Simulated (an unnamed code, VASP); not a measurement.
**PbS (Galena) in two plane-wave programs**

Aim: how closely do two programs agree when they are given the same cell, functional and k mesh? The cell is taken from a series of runs on this material, whose earlier steps may have relaxed, scaled, displaced or heated it; both programs get it as it stands.

Calculated with the unnamed code; plane waves, with VASP 6.6.1 beside it; PBE.

### Step 1. Set-up

It takes space group Fm-3m (No. 225, cubic). The conventional cell has a = 5.802 Å, b = 5.802 Å, c = 5.802 Å, α = 90.00°, β = 90.00°, γ = 90.00°. Nearest to S lie 6 Pb at 2.90 Å. Nearest to Pb lie 6 S at 2.90 Å. Farther neighbours and most contacts between anions are not listed.

### Step 2. The unnamed code: zone-centre phonons, PBE

The unnamed code runs on its PAW soft_1 files.

Second derivatives magnify differences that forces hide, and they need a tight electronic threshold.

File input.yaml:

```yaml
crystal:
  lattice:
    - [0.0, 2.9008789521, 2.9008789521]
    - [2.9008789521, 0.0, 2.9008789521]
    - [2.9008789521, 2.9008789521, 0.0]
  atoms:
    - { symbol: S, position: [0.5, 0.5, 0.5] }
    - { symbol: Pb, position: [0.0, 0.0, 0.0] }
kpoints:
  mp_grid: { grid: [16, 16, 16] }
hamiltonian:
  xc: pbe
  pseudopotentials: { kind: paw, paw: { folder: soft_1 } }
scf:
  occupations: { method: gaussian, width: 0.02 }
output:
  eigenvalues: true
phonons:
  method: dfpt
```

Started as:

```
dft run input.yaml --threads 4 --pin off --max-ram 10240MiB --backend cpu --events-out ev --progress --plain --runs-dir out
```

Numbers of over 12 decimals in the logs are rounded to 6 here.

Log:

```text
Engine: dft, x86_64-unknown-linux-gnu
Pseudopotentials: kind: paw
Pseudopotential: S, paw, valence charge 6, recommended cutoff 420 eV (normal), soft_1/S.paw
Pseudopotential: Pb, paw, valence charge 14, recommended cutoff 420 eV (normal), soft_1/Pb.paw
Functional definition: PBE
  parameter kappa = 0.804
  parameter beta = 0.066725
  exchange = pbe_x(kappa = kappa, mu = beta*pi^2/3)
  correlation = pbe_c(beta = beta)
Crystal: 2 atoms, lattice volume = 48.822 Å³
Basis set: ecut = 420 eV, 941 PW (Γ), exchange–correlation on 60×60×60 points (8 copies of the dense FFT grid, shifted against one another)
Bands: 14, of which v1, the nominal top of the filled ones, is band 10 counted from 1 (9 counted from 0)
Symmetry: 48 space group operations
k-points: 349 of 4096 (irreducible under 8 space group operations, time reversal used)
Non-local potential: S, projectors of the file, l = 0: 2, l = 1: 2, l = 2: 1
Non-local potential: Pb, projectors of the file, l = 0: 2, l = 1: 2, l = 2: 2, l = 3: 1
PAW form: soft (Blöchl's): semilocal exchange-correlation on the pseudo side does not see the compensation charge
PAW one-centre angular grid: S, 110 points (default); XC on 64 Gauss nodes
PAW one-centre angular grid: Pb, 590 points (default); XC on 64 Gauss nodes
Initial density: superposition of atomic densities (chi_scale 0.1, normalization cell, long waves kept (reshape's long-wave potential 0.00 eV rms))
Initial wavefunctions: pseudopotential atomic-orbital guess
Functional: x = pbe(κ = 0.804, μ = 0.219515), c = pbe(β = 0.066725)
SCF iter   1: F=—  HF=-12812.140656 eV  |F-HF|=—  |Δ(HF+E_count)|=         —  Δρ=3.10e-2  dr2=9.77e-1  ethr=3.10e-3  ⟨swp⟩=7.4  Hψ=32846  notcnv=0
preconditioner: auto → none  [insulator: Δε(μ)=0.422 eV  Ē_g=15.548 eV  σ=0.020 eV  W_gap=1.00  n_scr=14 (ndim 8)  ℏωp=23.8 eV  f_vac=0.000  D(μ)=0.00/eV (n_scr^D=0)  ε∞_Penn≈3.3]
SCF iter   2: F=—  HF=-12811.919923 eV  |F-HF|=—  |Δ(HF+E_count)|=   2.21e-1  Δρ=1.37e-2  dr2=1.72e-1  ethr=3.10e-3  ⟨swp⟩=2.1  Hψ=9144  notcnv=0
SCF iter   3: F=—  HF=-12811.882580 eV  |F-HF|=—  |Δ(HF+E_count)|=   3.73e-2  Δρ=2.13e-3  dr2=1.69e-3  ethr=8.58e-4  ⟨swp⟩=2.9  Hψ=7934  notcnv=0
SCF iter   4: F=—  HF=-12811.882682 eV  |F-HF|=—  |Δ(HF+E_count)|=   1.02e-4  Δρ=5.47e-4  dr2=9.25e-5  ethr=8.43e-6  ⟨swp⟩=2.0  Hψ=12404  notcnv=0
SCF iter   5: F=—  HF=-12811.882694 eV  |F-HF|=—  |Δ(HF+E_count)|=   1.20e-5  Δρ=1.07e-4  dr2=1.50e-6  ethr=4.63e-7  ⟨swp⟩=2.0  Hψ=8290  notcnv=0
SCF iter   6: F=—  HF=-12811.882698 eV  |F-HF|=—  |Δ(HF+E_count)|=   4.23e-6  Δρ=4.47e-6  dr2=9.78e-9  ethr=7.52e-9  ⟨swp⟩=2.8  Hψ=8594  notcnv=0
SCF iter   7: F=—  HF=-12811.882698 eV  |F-HF|=—  |Δ(HF+E_count)|=   1.32e-8  Δρ=1.49e-6  dr2=6.88e-10  ethr=4.89e-11  ⟨swp⟩=2.0  Hψ=8380  notcnv=0
SCF iter   8: F=-12811.882698 eV  HF=-12811.882698 eV  |F-HF|=1.09e-11  |Δ(HF+E_count)|=  9.17e-10  Δρ=1.47e-7  dr2=5.90e-12  ethr=1.00e-12  ⟨swp⟩=5.6  Hψ=26204  notcnv=0
SCF 1 converged in 8 iterations: F = -12811.882698 eV  dr2 = 5.90e-12
  greatest PAW one-centre occupation: 0.982 electrons in one spin orbital (limit 2), on the Pb atom at site 1 (counted from 0), in its partial waves of l = 2
DFPT response loops at Γ: preconditioner auto → Kerker (q_TF=auto, 2.351 Å⁻¹) (partly filled bands, converged f_vac=0.000); β = 1.00, the filter's whole step (`scf.mixing.beta` (0.50) is not read by the response loops under this deck's `scf.mixing.preconditioner`; to damp them name `kerker` or `kerker_dos`, under which they read `scf.mixing.beta`, and type it under 1.00, their step now; both keys bind the ground state too); Broyden in place of MSR1
SCF converged after 8 iterations
Free energy (F): -12811.882698 eV
Harris-Foulkes:  -12811.882698 eV  (|F-HF|=1.09e-11)
Internal energy: -12811.882698 eV  (E = F + TS)
E sigma→0 (E₀):  -12811.882698 eV
Entropy (-TS):   -0.000000 eV (-0.000 meV/atom)
Fermi energy:    9.796771 eV
--- Per-component energies (eV) ---
  E_band       = -35.643538
  E_kinetic    = 399.385651
  E_local      = -1139.263679  (includes V_loc(G=0)·N_el)
  E_nonlocal   = 339.723762
  E_hartree    = 431.056835
  E_xc         = -296.635572
  E_vxc        = -222.926510  (∫ρ·V_xc dr)
  E_paw        = -10998.950779  (= ΣΔE_a)
  E_vpaw       = -274.676364  (= ΣTr[D̂ρ^β])
  E_aug_tail   = -0.000007  (compensation charges beyond the density's cutoff)
  E_ewald      = -1547.198910
  E_smearing   = -0.000000  (= −TS)
  E_closure    = 0.000000  (closes the sum)
  Σ components = -12811.882698   (vs F -12811.882698, Δ=0.00e0)
--- Band table (eV; the first three rows and the last of 349) ---
  k-point 0: bands = [... 6 lower, 3.7511, 7.1422, 7.1422, 7.1422, 15.0758, 15.0758, 15.0758, 16.1774]
  k-point 1: bands = [... 6 lower, 3.5891, 7.1543, 7.1543, 7.2721, 14.5814, 14.7780, 14.7780, 16.2386]
  k-point 2: bands = [... 6 lower, 3.1710, 7.1903, 7.1903, 7.5942, 13.6908, 14.1560, 14.1560, 16.2208]
  k-point 348: bands = [... 6 lower, 1.4407, 4.6998, 4.6998, 8.4963, 11.8046, 14.3099, 14.3099, 17.9369]
--- Phonons (Γ-DFPT): 2 representative perturbations + reference, on 349 of 4096 k-points (Σ response iterations 6) ---
  k mesh reduced under 8 symmetry operations, with k and −k counted as one. Each operation leaves every solved perturbation unchanged. A smaller set is not used because it would not reduce the number of displacements times k-points to solve
  ASR residual: 2.079e-5 → 0.000e0 eV/Å²; symmetrization residual: 3.013e-6 eV/Å²
  ASR residual per site (eV/Å²): 5.80e-7 2.08e-5
  Γ frequencies (cm⁻¹): 0.00 0.00 0.00 110.95 110.95 110.95
  non-analytic LO–TO correction: not included (Born effective charges unavailable; polar crystals: no LO–TO splitting at Γ)
```

Wall time 12 s (4 threads of Intel Xeon Platinum 8488C (Sapphire Rapids), shared host); peak memory 0.93 GiB.

### Step 3. VASP: zone-centre phonons, PBE

The same cell, functional, mesh and smearing now go to VASP, with its own data sets.

Lines of VASP's logs that name or quote its potential files are left out.

File INCAR:

```
SYSTEM = PbS
PREC = Accurate
ENCUT = 500
EDIFF = 1E-08
NELM = 120
ISMEAR = 0
SIGMA = 0.02
LREAL = .FALSE.
ALGO = Normal
GGA = PE
NBANDS = 16
LORBIT = 11
LWAVE = .FALSE.
LCHARG = .FALSE.
ISIF = 2
IBRION = 8
LASPH = .TRUE.
GGA_COMPAT = .FALSE.
KPAR = 2
```

File POSCAR:

```
PbS
1.0
    0.0000000000      2.9008789521      2.9008789521
    2.9008789521      0.0000000000      2.9008789521
    2.9008789521      2.9008789521      0.0000000000
S Pb
1 1
Direct
    0.5000000000      0.5000000000      0.5000000000
    0.0000000000      0.0000000000      0.0000000000
```

File KPOINTS:

```
Automatic mesh
0
Gamma
16 16 16
0 0 0
```

PAW data sets: S and Pb_d (PBE family, release 64).

Started as:

```
mpirun -np 2 vasp_std
```

Log:

```text
[banner, memory and clock lines left out]
running    2 mpi-ranks, on    1 nodes
 distrk:  each k-point on    1 cores,    2 groups
 distr:  one band on    1 cores,    1 groups

 POSCAR found type information on POSCAR S Pb
 POSCAR found :  2 types and       2 ions
 LDA part: xc-table for (Slater+PW92), standard interpolation
 POSCAR, INCAR and KPOINTS ok, starting setup
 FFT: planning ... GRIDC
 FFT: planning ... GRID_SOFT
 FFT: planning ... GRID
 WAVECAR not read
 entering main loop
       N       E                     dE             d eps       ncg     rms          rms(c)
DAV:   1     0.152427078736E+03    0.15243E+03   -0.96676E+03  4672   0.129E+03
DAV:   2     0.180526111536E+01   -0.15062E+03   -0.14593E+03  5040   0.327E+02
DAV:   3    -0.885104528819E+01   -0.10656E+02   -0.10542E+02  6152   0.891E+01
DAV:   4    -0.908471154323E+01   -0.23367E+00   -0.23360E+00  5832   0.154E+01
DAV:   5    -0.909407927456E+01   -0.93677E-02   -0.93675E-02  6952   0.278E+00    0.525E+00
DAV:   6    -0.866074905533E+01    0.43333E+00   -0.12303E+00  7392   0.847E+00    0.371E+00
DAV:   7    -0.865878434486E+01    0.19647E-02   -0.14085E-01  6080   0.205E+00    0.196E+00
DAV:   8    -0.866184362339E+01   -0.30593E-02   -0.13831E-02  5952   0.139E+00    0.102E-01
DAV:   9    -0.866170708390E+01    0.13654E-03   -0.20620E-03  7568   0.442E-01    0.987E-02
DAV:  10    -0.866183470349E+01   -0.12762E-03   -0.27509E-04  5608   0.141E-01    0.436E-02
DAV:  11    -0.866184331954E+01   -0.86160E-05   -0.80848E-05  7424   0.109E-01    0.285E-02
DAV:  12    -0.866184406873E+01   -0.74919E-06   -0.46263E-06  5784   0.157E-02    0.423E-03
DAV:  13    -0.866184425460E+01   -0.18587E-06   -0.20671E-07  6376   0.481E-03    0.185E-03
DAV:  14    -0.866184428149E+01   -0.26886E-07   -0.19836E-08  5464   0.139E-03    0.484E-04
DAV:  15    -0.866184428629E+01   -0.47989E-08   -0.11599E-09  4624   0.283E-04
   1 F= -.86618443E+01 E0= -.86618442E+01  d E =-.921260E-07
 Linear response reoptimize wavefunctions to high precision
DAV:   1    -0.866184428631E+01   -0.27740E-10   -0.22519E-10  4168   0.227E-04
 Linear response DOF=           2
 Linear response progress:
  Degree of freedom:   1/  2
       N       E                     dE             d eps       ncg     rms          rms(c)
RMM:   1    -0.111295572318E+00   -0.11130E+00   -0.28755E-03 23797   0.167E+00
RMM:   2    -0.106707285821E+00    0.45883E-02   -0.23039E-03 19740   0.502E-01    0.139E-01
RMM:   3    -0.107545861631E+00   -0.83858E-03   -0.75386E-04 20252   0.214E-01    0.401E-02
RMM:   4    -0.108069361373E+00   -0.52350E-03   -0.13740E-04 19552   0.869E-02    0.150E-02
RMM:   5    -0.108191538719E+00   -0.12218E-03   -0.20590E-05 20785   0.367E-02    0.114E-02
RMM:   6    -0.108201538257E+00   -0.99995E-05   -0.36106E-06 20232   0.142E-02    0.330E-03
RMM:   7    -0.108213012680E+00   -0.11474E-04   -0.36003E-07 20137   0.464E-03    0.151E-03
RMM:   8    -0.108208959759E+00    0.40529E-05   -0.60694E-08 20581   0.170E-03    0.552E-04
RMM:   9    -0.108208599861E+00    0.35990E-06   -0.22498E-08 20710   0.748E-04    0.958E-05
RMM:  10    -0.108208766883E+00   -0.16702E-06   -0.13756E-08 22054   0.322E-04    0.259E-05
RMM:  11    -0.108208730091E+00    0.36792E-07   -0.95055E-09 21342   0.156E-04    0.766E-06
RMM:  12    -0.108208688850E+00    0.41241E-07   -0.16352E-08 22047   0.938E-05    0.966E-07
RMM:  13    -0.108208691963E+00   -0.31123E-08   -0.91959E-08 19417   0.705E-05    0.106E-06
 first order change of Fermi-energy   0.48903E-03
 force on displaced ion       1 direction 1 :  -1.255   0.000   0.000
 Linear response progress:
  Degree of freedom:   2/  2
       N       E                     dE             d eps       ncg     rms          rms(c)
RMM:   1    -0.330055874080E+00   -0.33006E+00   -0.21532E-01 15443   0.520E+00
RMM:   2    -0.331710099981E+00   -0.16542E-02   -0.11444E-02 17915   0.102E+00    0.618E-02
RMM:   3    -0.331585863600E+00    0.12424E-03   -0.12762E-03 20191   0.278E-01    0.360E-02
RMM:   4    -0.331066201794E+00    0.51966E-03   -0.11827E-04 19737   0.980E-02    0.510E-03
RMM:   5    -0.331095664052E+00   -0.29462E-04   -0.17104E-05 20140   0.333E-02    0.337E-03
RMM:   6    -0.331104958811E+00   -0.92948E-05   -0.33881E-06 19830   0.145E-02    0.814E-04
RMM:   7    -0.331103702796E+00    0.12560E-05   -0.53863E-07 20629   0.516E-03    0.660E-04
RMM:   8    -0.331106780955E+00   -0.30782E-05   -0.16830E-07 19817   0.225E-03    0.104E-04
RMM:   9    -0.331105712111E+00    0.10688E-05   -0.92477E-08 20601   0.101E-03    0.401E-05
RMM:  10    -0.331105370944E+00    0.34117E-06   -0.72946E-08 20820   0.542E-04    0.267E-05
RMM:  11    -0.331105505598E+00   -0.13465E-06   -0.67538E-08 21414   0.364E-04    0.396E-06
RMM:  12    -0.331105504419E+00    0.11793E-08   -0.68241E-08 21679   0.282E-04    0.420E-06
 first order change of Fermi-energy   0.35179E-05
 force on displaced ion       2 direction 1 :  -1.249   0.000   0.000
 Linear response finished
```

Parts of OUTCAR (step 3):

```text
ion  position               nearest neighbor table
   1  0.500  0.500  0.500-   2 2.90   2 2.90   2 2.90   2 2.90   2 2.90   2 2.90
   2  0.000  0.000  0.000-   1 2.90   1 2.90   1 2.90   1 2.90   1 2.90   1 2.90

  LATTYP: Found a face centered cubic cell.
 ALAT       =     5.8017579042

 Subroutine GETGRP returns: Found 48 space group operations
 (whereof 48 operations were pure point group operations)

The static configuration has the point symmetry O_h .

 Found    145 irreducible k-points:

   k-points           NKPTS =    145   k-points in BZ     NKDIM =    145   number of bands    NBANDS=     16

   dimension x,y,z NGX =    30 NGY =   30 NGZ =   30
   dimension x,y,z NGXF=    60 NGYF=   60 NGZF=   60

   ENCUT  =  500.0 eV  36.75 Ry    6.06 a.u.   7.48  7.48  7.48*2*pi/ulx,y,z

   NELECT =      20.0000    total number of electrons

 k-points in reciprocal lattice and weights: Automatic mesh
   0.00000000  0.00000000  0.00000000       0.000
   0.06250000  0.00000000  0.00000000       0.002
   0.12500000  0.00000000  0.00000000       0.002
   0.18750000  0.00000000  0.00000000       0.002
   0.25000000  0.00000000  0.00000000       0.002
   0.31250000  0.00000000  0.00000000       0.002
   0.37500000  0.00000000  0.00000000       0.002
   0.43750000  0.00000000  0.00000000       0.002
   0.50000000  0.00000000  0.00000000       0.001
[...]
-0.31250000  0.50000000  0.18750000       0.003
  -0.25000000  0.50000000  0.25000000       0.001

 average (electrostatic) potential at core
       1 -84.7934       2 -90.7276

  Total        2.1027260      2.1027260      2.1027260      0.0000000      0.0000000     -0.0000000
  in kB       69.0040277     69.0040277     69.0040277      0.0000000      0.0000000     -0.0000000
  external PRESSURE =      69.0040277 kB  Pullay stress =       0.0000000 kB

  energy-cutoff  :      500.00
  volume of cell :       48.82
      direct lattice vectors                 reciprocal lattice vectors
     0.000000000  2.900878952  2.900878952    -0.172361553  0.172361553  0.172361553
     2.900878952  0.000000000  2.900878952     0.172361553 -0.172361553  0.172361553
     2.900878952  2.900878952  0.000000000     0.172361553  0.172361553 -0.172361553

 POSITION                                       TOTAL-FORCE (eV/Angst)
 -----------------------------------------------------------------------------------
      2.90088      2.90088      2.90088         0.000000     -0.000000      0.000000
      0.00000      0.00000      0.00000        -0.000000      0.000000     -0.000000
 -----------------------------------------------------------------------------------
    total drift:                               -0.000000      0.000000      0.000000

 Eigenvectors and eigenvalues of the dynamical matrix
 ----------------------------------------------------

   1 f  =    3.322794 THz    20.877730 2PiTHz  110.836477 cm-1    13.741966 meV
             X         Y         Z           dx          dy          dz
      2.900879  2.900879  2.900879    -0.000000   -0.930885    0.000000
      0.000000  0.000000  0.000000    -0.000000    0.365313    0.000000

   2 f  =    3.322794 THz    20.877730 2PiTHz  110.836477 cm-1    13.741966 meV
             X         Y         Z           dx          dy          dz
      2.900879  2.900879  2.900879     0.930885    0.000000    0.000000
      0.000000  0.000000  0.000000    -0.365313    0.000000    0.000000

   3 f  =    3.322794 THz    20.877730 2PiTHz  110.836477 cm-1    13.741966 meV
             X         Y         Z           dx          dy          dz
      2.900879  2.900879  2.900879    -0.000000   -0.000000    0.930885
      0.000000  0.000000  0.000000    -0.000000    0.000000   -0.365313

   4 f/i=    0.002754 THz     0.017306 2PiTHz    0.091872 cm-1     0.011391 meV
             X         Y         Z           dx          dy          dz
      2.900879  2.900879  2.900879     0.231822    0.251271    0.128747
      0.000000  0.000000  0.000000     0.590724    0.640283    0.328069

   5 f/i=    0.002754 THz     0.017306 2PiTHz    0.091872 cm-1     0.011391 meV
             X         Y         Z           dx          dy          dz
      2.900879  2.900879  2.900879     0.249459   -0.104277   -0.245663
      0.000000  0.000000  0.000000     0.635667   -0.265718   -0.625993

   6 f/i=    0.002754 THz     0.017306 2PiTHz    0.091872 cm-1     0.011391 meV
             X         Y         Z           dx          dy          dz
      2.900879  2.900879  2.900879    -0.132222    0.243810   -0.237756
      0.000000  0.000000  0.000000    -0.336926    0.621271   -0.605846

 ELASTIC MODULI CONTR FROM IONIC RELAXATION (kBar)
 Direction    XX          YY          ZZ          XY          YZ          ZX
 --------------------------------------------------------------------------------
 XX           0.0000      0.0000      0.0000      0.0000      0.0000      0.0000
 YY           0.0000      0.0000      0.0000      0.0000      0.0000      0.0000
 ZZ           0.0000      0.0000      0.0000      0.0000      0.0000      0.0000
 XY           0.0000      0.0000      0.0000      0.0000      0.0000      0.0000
 YZ           0.0000      0.0000      0.0000      0.0000      0.0000      0.0000
 ZX           0.0000      0.0000      0.0000      0.0000      0.0000      0.0000
 --------------------------------------------------------------------------------
```

### Step 4. Differences

Known differences besides the potentials themselves: the cutoff is 420 eV in the unnamed code and 500 eV in VASP. Total energies have different zeros and are not compared.

Both answers:

```csv
quantity,unnamed code,VASP,difference
optical mode 1 to 3 (cm⁻¹),111.0,110.8,+0.10 %
```

Modes are paired by rising frequency, not by their patterns, so a pair may set unlike modes beside each other; they are those without the splitting of longitudinal modes.

### Step 5. Results

- r.m.s. difference of the optical zone-centre modes, each program's sorted by frequency (zone-centre phonons, PBE): 0.11 cm⁻¹

The r.m.s. difference of the optical zone-centre modes, each program's sorted by frequency is 0.11 cm⁻¹ (zone-centre phonons, PBE). How closely two codes agree says nothing of how well the functional describes the real material.

[Lines on the potential files, build, host, timing and source positions are cut from VASP's logs without a mark.]

[Logs are printed without paths, hosts, clocks, repeated set-up lines and the standing remarks that a program may print on its own settings, such as how far it seeks lower states.]

[Hosts, paths, dates, database ids (printed as entryN), source tags and the programs' standing remarks are cut or masked in the printed files.]

[VASP runs that did not converge can be left out without a line of their own.]
